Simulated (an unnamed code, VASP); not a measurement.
**MoSe2 in two plane-wave programs**

Aim: how closely do two programs agree when they are given the same cell, functional and k mesh? Of the first pair: The structure shown is the start of the unnamed-code relaxation below; VASP solves that cell, so the two are compared at the walk's first step.

Main program and level: unnamed code; plane waves, with VASP 6.6.1 beside it; PBE.

## Step 1: The structure

It takes space group P6_3/mmc (No. 194, hexagonal). Conventional cell: a = 3.304 Å, b = 3.304 Å, c = 15.050 Å, α = 90.00°, β = 90.00°, γ = 120.00°. Mo has 6 Se at 2.53 Å nearest. Nearest to Se lie 3 Mo at 2.53 Å. Farther neighbours and most contacts between anions are not listed.

## Step 2: unnamed code: relaxation, PBE

The unnamed code runs on its PAW soft_1 files.

The two programs are compared at the cell with which this relaxation starts, whose forces are those of its first step.

input.yaml

```yaml
crystal:
  lattice:
    - [3.3037608637, 0.0, 0.0]
    - [-1.6518804319, 2.861140836, 0.0]
    - [0.0, 0.0, 15.0503829472]
  atoms:
    - { symbol: Mo, position: [0.3333333333, 0.6666666667, 0.25] }
    - { symbol: Mo, position: [0.6666666667, 0.3333333333, 0.75] }
    - { symbol: Se, position: [0.3333333333, 0.6666666667, 0.6396807637] }
    - { symbol: Se, position: [0.6666666667, 0.3333333333, 0.1396807637] }
    - { symbol: Se, position: [0.3333333333, 0.6666666667, 0.8603192363] }
    - { symbol: Se, position: [0.6666666667, 0.3333333333, 0.3603192363] }
kpoints:
  mp_grid: { grid: [9, 9, 2] }
hamiltonian:
  xc: pbe
  pseudopotentials: { kind: paw, paw: { folder: soft_1 } }
scf:
  occupations: { method: fixed }
output:
  forces: true
  stress: true
  eigenvalues: true
relax:
  adjacent_minimum: "off"
  f_tol: 0.001
  max_steps: 60
  cell: { stress_tol: 0.01, fix: [volume] }
```

On the command line:

```console
$ dft run input.yaml --threads 4 --pin off --max-ram 15360MiB --backend cpu --events-out ev --progress --plain --runs-dir out
```

Numbers of over 12 decimals in the logs are rounded to 6 here.

The program printed:

```text
Engine: dft, aarch64-unknown-linux-gnu
Pseudopotentials: kind: paw
Pseudopotential: Mo, paw, valence charge 14, recommended cutoff 420 eV (normal), soft_1/Mo.paw
Pseudopotential: Se, paw, valence charge 16, recommended cutoff 420 eV (normal), soft_1/Se.paw
Functional definition: PBE
  parameter kappa = 0.804
  parameter beta = 0.066725
  exchange = pbe_x(kappa = kappa, mu = beta*pi^2/3)
  correlation = pbe_c(beta = beta)
Crystal: 6 atoms, lattice volume = 142.264 Å³
Basis set: ecut = 420 eV, 2823 PW (Γ), exchange–correlation on 48×48×216 points (8 copies of the dense FFT grid, shifted against one another)
Bands: 56, of which v1, the nominal top of the filled ones, is band 46 counted from 1 (45 counted from 0)
Symmetry: 24 space group operations
Space group: P63/mmc (ITA 194), of the structure as read, at distance tolerance 5.2e-5 Å
k-points: 24 of 162
Non-local potential: Mo, projectors of the file, l = 0: 3, l = 1: 2, l = 2: 2, l = 3: 1
Non-local potential: Se, projectors of the file, l = 0: 2, l = 1: 2, l = 2: 3, l = 3: 1
PAW form: soft (Blöchl's): semilocal exchange-correlation on the pseudo side does not see the compensation charge
PAW one-centre angular grid: Mo, 590 points (default); XC on 64 Gauss nodes
PAW one-centre angular grid: Se, 590 points (default); XC on 64 Gauss nodes
Initial density: superposition of atomic densities (chi_scale 0.1, normalization cell, long waves kept (reshape's long-wave potential 0.16 eV rms))
Initial wavefunctions: pseudopotential atomic-orbital guess
Functional: x = pbe(κ = 0.804, μ = 0.219515), c = pbe(β = 0.066725)
SCF iter   1: F=—  HF=-31793.963698 eV  |F-HF|=—  |Δ(HF+E_count)|=         —  Δρ=3.86e-2  dr2=5.53e0  ethr=3.10e-3  ⟨swp⟩=5.0  Hψ=4209  notcnv=0  defer=157
preconditioner: auto → Resta (q_TF=auto, 2.537 Å⁻¹)  ε∞=5.7  [insulator: Δε(μ)=1.078 eV  Ē_g=8.644 eV  n_scr=54 (ndim 8)  ℏωp=18.7 eV  f_vac=0.181  ε∞_Penn≈5.7]
SCF iter   2: F=—  HF=-31792.961575 eV  |F-HF|=—  |Δ(HF+E_count)|=    1.00e0  Δρ=2.39e-2  dr2=1.41e0  ethr=3.10e-3  ⟨swp⟩=2.0  Hψ=1880  notcnv=0  defer=109
SCF iter   3: F=—  HF=-31792.662275 eV  |F-HF|=—  |Δ(HF+E_count)|=   2.99e-1  Δρ=1.37e-2  dr2=8.24e-1  ethr=1.53e-3  ⟨swp⟩=2.5  Hψ=2014  notcnv=0  defer=108
SCF iter   4: F=—  HF=-31792.561250 eV  |F-HF|=—  |Δ(HF+E_count)|=   1.01e-1  Δρ=3.44e-3  dr2=2.70e-2  ethr=8.96e-4  ⟨swp⟩=2.0  Hψ=1606  notcnv=0  defer=177
SCF iter   5: F=—  HF=-31792.562959 eV  |F-HF|=—  |Δ(HF+E_count)|=   1.71e-3  Δρ=8.77e-4  dr2=4.24e-3  ethr=2.94e-5  ⟨swp⟩=2.1  Hψ=1843  notcnv=0  defer=188
SCF iter   6: F=—  HF=-31792.564704 eV  |F-HF|=—  |Δ(HF+E_count)|=   1.75e-3  Δρ=3.05e-4  dr2=2.65e-4  ethr=4.61e-6  ⟨swp⟩=2.2  Hψ=1783  notcnv=0  defer=190
SCF iter   7: F=—  HF=-31792.564872 eV  |F-HF|=—  |Δ(HF+E_count)|=   1.68e-4  Δρ=1.16e-4  dr2=2.77e-5  ethr=2.88e-7  ⟨swp⟩=2.1  Hψ=2385  notcnv=0  defer=149
[...]
SCF converged after 9 iterations
Free energy (F): -31792.575423 eV
Harris-Foulkes:  -31792.575423 eV  (|F-HF|=7.28e-12)
Internal energy: -31792.575423 eV  (E = F + TS)
E sigma→0 (E₀):  -31792.575423 eV
Fermi energy:    9.194281 eV
--- Per-component energies (eV) ---
  E_band       = -1889.731778
  E_kinetic    = 1285.932335
  E_local      = -15966.792023  (includes V_loc(G=0)·N_el)
  E_nonlocal   = -1119.686900
  E_hartree    = 7891.817027
  E_xc         = -693.091720
  E_vxc        = -801.276816  (∫ρ·V_xc dr)
  E_paw        = -14943.843490  (= ΣΔE_a)
  E_vpaw       = -1071.540912  (= ΣTr[D̂ρ^β])
  E_aug_tail   = -0.001405  (compensation charges beyond the density's cutoff)
  E_ewald      = -8246.909248
  E_smearing   = -0.000000  (= −TS)
  E_closure    = 0.000000  (closes the sum)
  Σ components = -31792.575423   (vs F -31792.575423, Δ=0.00e0)
--- Forces (eV/Å), atoms counted from 1 ---
  atom   1  Mo     0.00000000    -0.00000000    -0.00000000
  atom   2  Mo    -0.00000000     0.00000000     0.00000000
  atom   3  Se     0.00000000    -0.00000000    -0.00005970
  atom   4  Se    -0.00000000     0.00000000    -0.00005970
  atom   5  Se     0.00000000    -0.00000000     0.00005970
  atom   6  Se    -0.00000000     0.00000000     0.00005970
  max |Σ_I F_I| component: 6.36e-18 eV/Å
--- Stress (GPa, compression-positive) ---
        0.033093      -0.000000      -0.000000
        0.000000       0.033093       0.000000
       -0.000000       0.000000       0.033815
  P = ⅓ Tr σ = 0.0333 GPa (0.333 kbar)
--- Band table (eV; the first three rows and the last of 24) ---
  k-point 0: bands = [... 42 lower, 8.0219, 8.0219, 8.6921, 9.1864, 11.9932, 11.9932, 12.0024, 12.0024, ... 6 higher]
  k-point 1: bands = [... 42 lower, 8.0194, 8.0194, 9.0131, 9.0131, 11.9975, 11.9975, 11.9975, 11.9975, ... 6 higher]
  k-point 2: bands = [... 42 lower, 8.0756, 8.4281, 8.6817, 9.0455, 11.5247, 11.5773, 11.6575, 11.7384, ... 6 higher]
  k-point 23: bands = [... 42 lower, 7.0619, 7.0619, 9.1719, 9.1719, 10.6216, 10.6216, 11.7466, 11.7466, ... 6 higher]
--- Relaxed structure (5 steps of the walk, 5 accepted, 1 SCFs on fresh bases) ---
  F+E_penalty+E_count = -31792.57542291 eV   max|allowed force component| = 5.970e-5 eV/Å   (the final SCF, on the basis selected at the relaxed cell)
  cell:  # Å, volume = 142.2641 Å³
    - [3.320043, 2.9009904417207543e-11, -2.9979680381778436e-19]
    - [-1.660021, 2.875241, 1.4989840191116598e-19]
    - [-1.365733444382995e-18, 0, 14.903129]
  atoms:
    - { symbol: Mo, position: [0.333333, 0.666667, 0.250000] }
    - { symbol: Mo, position: [0.666667, 0.333333, 0.75] }
    - { symbol: Se, position: [0.333333, 0.666667, 0.638021] }
    - { symbol: Se, position: [0.666667, 0.333333, 0.138021] }
    - { symbol: Se, position: [0.333333, 0.666667, 0.861979] }
    - { symbol: Se, position: [0.666667, 0.333333, 0.361979] }
```

Run time: 15 s. Hardware: 4 threads of Arm Neoverse V2, shared host; peak memory 0.58 GiB.

Reading the cycles: dr2 is the Hartree energy of the density residual (eV), the measure of convergence; HF is the Harris–Foulkes estimate of the energy, which meets the free energy F at convergence.

## Step 3: VASP: single point, PBE, start cell, pair 1

The same cell, functional and mesh now go to VASP, with its own data sets.

Lines of VASP's logs that name or quote its potential files are left out.

INCAR

```
SYSTEM = MoSe2
PREC = Accurate
ENCUT = 400
EDIFF = 1E-06
NELM = 120
ISMEAR = 0
SIGMA = 0.01
LREAL = .FALSE.
ALGO = Normal
GGA = PE
NBANDS = 32
LASPH = .TRUE.
LORBIT = 11
LWAVE = .FALSE.
LCHARG = .FALSE.
ISIF = 2
GGA_COMPAT = .FALSE.
EFERMI = MIDGAP
KPAR = 2
```

POSCAR

```
MoSe2
1.0
    3.3037610000      0.0000000000      0.0000000000
   -1.6518800000      2.8611410000      0.0000000000
    0.0000000000      0.0000000000     15.0503830000
Mo Se
2 4
Direct
    0.3333331742      0.6666665502      0.2500000166
    0.6666665231      0.3333334498      0.7499999834
    0.3333331742      0.6666665502      0.6396807310
    0.6666665231      0.3333334498      0.1396807643
    0.3333331742      0.6666665502      0.8603192357
    0.6666665231      0.3333334498      0.3603192025
```

KPOINTS

```
Automatic mesh
0
Gamma
9 9 2
0 0 0
```

The projector-augmented-wave data sets are Mo_sv and Se (PBE family, release 64).

On the command line:

```console
$ mpirun -np 2 vasp_std
```

The program printed:

```text
[banner, memory and clock lines left out]
running    2 mpi-ranks, on    1 nodes
 distrk:  each k-point on    1 cores,    2 groups
 distr:  one band on    1 cores,    1 groups

 POSCAR found type information on POSCAR MoSe
 POSCAR found :  2 types and       6 ions
 LDA part: xc-table for (Slater+PW92), standard interpolation
 POSCAR, INCAR and KPOINTS ok, starting setup
 FFT: planning ... GRIDC
 FFT: planning ... GRID_SOFT
 FFT: planning ... GRID
 WAVECAR not read
 entering main loop
       N       E                     dE             d eps       ncg     rms          rms(c)
DAV:   1     0.367266818450E+03    0.36727E+03   -0.25512E+04  1808   0.121E+03
DAV:   2    -0.207955258765E+02   -0.38806E+03   -0.37720E+03  1920   0.324E+02
DAV:   3    -0.415233640256E+02   -0.20728E+02   -0.20532E+02  1960   0.651E+01
DAV:   4    -0.419780690342E+02   -0.45471E+00   -0.45326E+00  1912   0.932E+00
DAV:   5    -0.419877335113E+02   -0.96645E-02   -0.96575E-02  2064   0.124E+00    0.248E+01
DAV:   6    -0.407333863063E+02    0.12543E+01   -0.14665E+01  1664   0.202E+01    0.745E+00
DAV:   7    -0.403335487196E+02    0.39984E+00   -0.92057E+00  1720   0.141E+01    0.664E+00
DAV:   8    -0.399663635684E+02    0.36719E+00   -0.13440E+00  1880   0.618E+00    0.163E+00
DAV:   9    -0.399676071351E+02   -0.12436E-02   -0.13368E-01  1872   0.175E+00    0.960E-01
DAV:  10    -0.399637806300E+02    0.38265E-02   -0.24114E-02  1904   0.940E-01    0.145E-01
DAV:  11    -0.399641775012E+02   -0.39687E-03   -0.11625E-03  1928   0.173E-01    0.519E-02
DAV:  12    -0.399642729400E+02   -0.95439E-04   -0.37330E-04  1816   0.110E-01    0.214E-02
DAV:  13    -0.399643171319E+02   -0.44192E-04   -0.76462E-05  1736   0.397E-02    0.132E-02
DAV:  14    -0.399643241182E+02   -0.69863E-05   -0.19332E-05  1768   0.220E-02    0.394E-03
DAV:  15    -0.399643240842E+02    0.33903E-07   -0.68534E-07  1296   0.404E-03
   1 F= -.39964324E+02 E0= -.39964324E+02  d E =0.000000E+00
```

Hardware: 2 MPI ranks of Intel Xeon Platinum 8488C (Sapphire Rapids), shared host.

OUTCAR, selected parts (step 3):

```text
ion  position               nearest neighbor table
   1  0.333  0.667  0.250-   6 2.53   6 2.53   4 2.53   6 2.53   4 2.53   4 2.53
   2  0.667  0.333  0.750-   5 2.53   3 2.53   5 2.53   3 2.53   5 2.53   3 2.53
   3  0.333  0.667  0.640-   2 2.53   2 2.53   2 2.53
   4  0.667  0.333  0.140-   1 2.53   1 2.53   1 2.53
   5  0.333  0.667  0.860-   2 2.53   2 2.53   2 2.53
   6  0.667  0.333  0.360-   1 2.53   1 2.53   1 2.53

  LATTYP: Found a hexagonal cell.
 ALAT       =     3.3037610000
 C/A-ratio  =     4.5555301973

 Subroutine GETGRP returns: Found 24 space group operations
 (whereof 12 operations were pure point group operations)

The static configuration has the point symmetry D_3d.
 The point group associated with its full space group is D_6h.

 Found     24 irreducible k-points:

   k-points           NKPTS =     24   k-points in BZ     NKDIM =     24   number of bands    NBANDS=     32

   dimension x,y,z NGX =    24 NGY =   24 NGZ =   98
   dimension x,y,z NGXF=    48 NGYF=   48 NGZF=  196

   ENCUT  =  400.0 eV  29.40 Ry    5.42 a.u.   5.39  5.39 24.54*2*pi/ulx,y,z

   NELECT =      52.0000    total number of electrons

 k-points in reciprocal lattice and weights: Automatic mesh
   0.00000000  0.00000000  0.00000000       0.006
   0.11111111  0.00000000  0.00000000       0.037
   0.22222222  0.00000000  0.00000000       0.037
   0.33333333  0.00000000  0.00000000       0.037
   0.44444444  0.00000000  0.00000000       0.037
   0.11111111  0.11111111  0.00000000       0.037
   0.22222222  0.11111111  0.00000000       0.074
   0.33333333  0.11111111  0.00000000       0.074
   0.44444444  0.11111111  0.00000000       0.037
[...]
0.33333333  0.22222222  0.50000000       0.074
   0.33333333  0.33333333  0.50000000       0.012

 average (electrostatic) potential at core
       1 -77.2064       2 -77.2064       3 -53.7283       4 -53.7283       5 -53.7283
       6 -53.7283

 E-fermi :   5.1036

 k-point     1 :       0.0000    0.0000    0.0000
  band No.  band energies     occupation
    ...
     22       3.1884      2.00000
     23       3.1922      2.00000
     24       3.1922      2.00000
     25       3.8792      2.00000
     26       4.3528      2.00000
     27       7.2390      0.00000
     28       7.2391      0.00000
     29       7.2464      0.00000
     30       7.2466      0.00000
     31       7.4884      0.00000
    ...

 k-point     2 :       0.1111    0.0000    0.0000
  band No.  band energies     occupation
    ...
     22       2.9280      2.00000
     23       3.2658      2.00000
     24       3.5979      2.00000
     25       3.8676      2.00000
     26       4.2187      2.00000
     27       6.7697      0.00000
     28       6.8154      0.00000
     29       6.8914      0.00000
     30       6.9786      0.00000
     31       7.2360      0.00000
    ...

 k-point     3 :       0.2222    0.0000    0.0000
  band No.  band energies     occupation
    ...
     22       2.8041      2.00000
     23       2.9970      2.00000
     24       3.3283      2.00000
     25       3.6352      2.00000
     26       3.7368      2.00000
     27       6.0628      0.00000
     28       6.4808      0.00000
     29       6.6740      0.00000
     30       6.7373      0.00000
     31       6.7692      0.00000
    ...

  Total        1.3228002      1.3228002      1.5892333      0.0000002      0.0000000      0.0000000
  in kB       14.8973627     14.8973632     17.8979302      0.0000026      0.0000000      0.0000000
  external PRESSURE =      15.8975521 kB  Pullay stress =       0.0000000 kB

  energy-cutoff  :      400.00
  volume of cell :      142.26
      direct lattice vectors                 reciprocal lattice vectors
     3.303761000  0.000000000  0.000000000     0.302685333  0.174755403  0.000000000
    -1.651880000  2.861141000  0.000000000     0.000000000  0.349510912  0.000000000
     0.000000000  0.000000000 15.050383000     0.000000000  0.000000000  0.066443492

 POSITION                                       TOTAL-FORCE (eV/Angst)
 -----------------------------------------------------------------------------------
     -0.00000      1.90743      3.76260         0.000000      0.000000     -0.000000
      1.65188      0.95371     11.28779        -0.000000     -0.000000      0.000000
     -0.00000      1.90743      9.62744        -0.000000      0.000000     -0.273616
      1.65188      0.95371      2.10225        -0.000000      0.000000     -0.273616
     -0.00000      1.90743     12.94813        -0.000000      0.000000      0.273616
      1.65188      0.95371      5.42294         0.000000     -0.000000      0.273616
 -----------------------------------------------------------------------------------
    total drift:                                0.001973     -0.000100      0.000775

  FREE ENERGIE OF THE ION-ELECTRON SYSTEM (eV)
  ---------------------------------------------------
  free  energy   TOTEN  =       -39.9643240842 eV

  energy  without entropy=      -39.9643240842  energy(sigma->0) =      -39.96432408

 total charge
# of ion       s       p       d       tot
------------------------------------------
    1        2.273   6.186   3.944  12.404
    2        2.273   6.186   3.944  12.404
    3        1.478   2.332   0.062   3.872
    4        1.478   2.332   0.062   3.872
    5        1.478   2.332   0.062   3.872
    6        1.478   2.332   0.062   3.872
--------------------------------------------------
tot         10.457  21.701   8.138  40.296

[... 3 further parts left out ...]
```

This run has no spin polarisation, so a moment on Mo, if there is one, isn't seen.

## Step 4: Side by side

Known differences besides the potentials themselves: fixed occupations in the unnamed code, narrow Gaussian smearing in VASP; the data sets hold 92 valence electrons in the unnamed code (on its PAW soft_1 files) and 52 in VASP; the cutoff is 420 eV in the unnamed code and 400 eV in VASP. Total energies have different zeros and are not compared.

Forces (eV/Å; atoms numbered as in POSCAR):

| atom | unnamed code x, y, z | VASP x, y, z |
| --- | --- | --- |
| Mo1 | 0.000, 0.000, 0.000 | 0.000, 0.000, 0.000 |
| Mo2 | 0.000, 0.000, 0.000 | 0.000, 0.000, 0.000 |
| Se3 | 0.000, 0.000, -0.233 | 0.000, 0.000, -0.274 |
| Se4 | 0.000, 0.000, -0.233 | 0.000, 0.000, -0.274 |
| Se5 | 0.000, 0.000, 0.233 | 0.000, 0.000, 0.274 |
| Se6 | 0.000, 0.000, 0.233 | 0.000, 0.000, 0.274 |

The forces differ by 19 meV/Å r.m.s., which is 14.9 % of the r.m.s. force of 0.129 eV/Å (both taken over all components).

## Step 5: unnamed code: relaxation, PBE

The two programs are compared at the cell with which this relaxation starts, whose forces are those of its first step. The cell compared in this pair holds 146.60 Å³, against 142.26 Å³ for the pair before.

The structure compared here is the start of the unnamed-code relaxation; VASP solves that cell, so the two are compared at the walk's first step.

Edit input.yaml of step 2 so:

```diff
@@ -2,5 +2,5 @@
   lattice:
-    - [3.3037608637, 0.0, 0.0]
-    - [-1.6518804319, 2.861140836, 0.0]
-    - [0.0, 0.0, 15.0503829472]
+    - [3.3369667155, 0.0, 0.0]
+    - [-1.6684833577, 2.8898979472, 0.0]
+    - [0.0, 0.0, 15.2016532133]
   atoms:
```

On the command line:

```console
$ dft run input.yaml --threads 4 --pin off --max-ram 15360MiB --backend cpu --events-out ev --progress --plain --runs-dir out
```

The program printed:

```text
[...]
Crystal: 6 atoms, lattice volume = 146.597 Å³
Basis set: ecut = 420 eV, 2895 PW (Γ), exchange–correlation on 48×48×216 points (8 copies of the dense FFT grid, shifted against one another)
Bands: 56, of which v1, the nominal top of the filled ones, is band 46 counted from 1 (45 counted from 0)
Symmetry: 24 space group operations
[...]
k-points: 24 of 162
[...]
- [-1.660331, 2.875777, 1.5159493710798704e-19]
    - [-1.3811906796315356e-18, 0, 15.351306]
  atoms:
    - { symbol: Mo, position: [0.333333, 0.666667, 0.25] }
    - { symbol: Mo, position: [0.666667, 0.333333, 0.75] }
    - { symbol: Se, position: [0.333333, 0.666667, 0.641298] }
    - { symbol: Se, position: [0.666667, 0.333333, 0.141298] }
    - { symbol: Se, position: [0.333333, 0.666667, 0.858702] }
    - { symbol: Se, position: [0.666667, 0.333333, 0.358702] }
[key lines of the parts left out:]
SCF converged after 9 iterations
Free energy (F): -31792.575522 eV
Fermi energy:    8.760649 eV
P = ⅓ Tr σ = -0.0216 GPa (-0.216 kbar)
```

Elapsed: 15 s, on 4 threads of Arm Neoverse V2, shared host; peak memory 0.59 GiB.

(Part 1 of 2 ends here.)

[Lines on the potential files, build, host, timing and source positions are cut from VASP's logs without a mark.]

[Logs are printed without paths, hosts, clocks, repeated set-up lines and the standing remarks that a program may print on its own settings, such as how far it seeks lower states.]

[Hosts, paths, dates, database ids (printed as entryN), source tags and the programs' standing remarks are cut or masked in the printed files.]

[VASP runs that did not converge can be left out without a line of their own.]
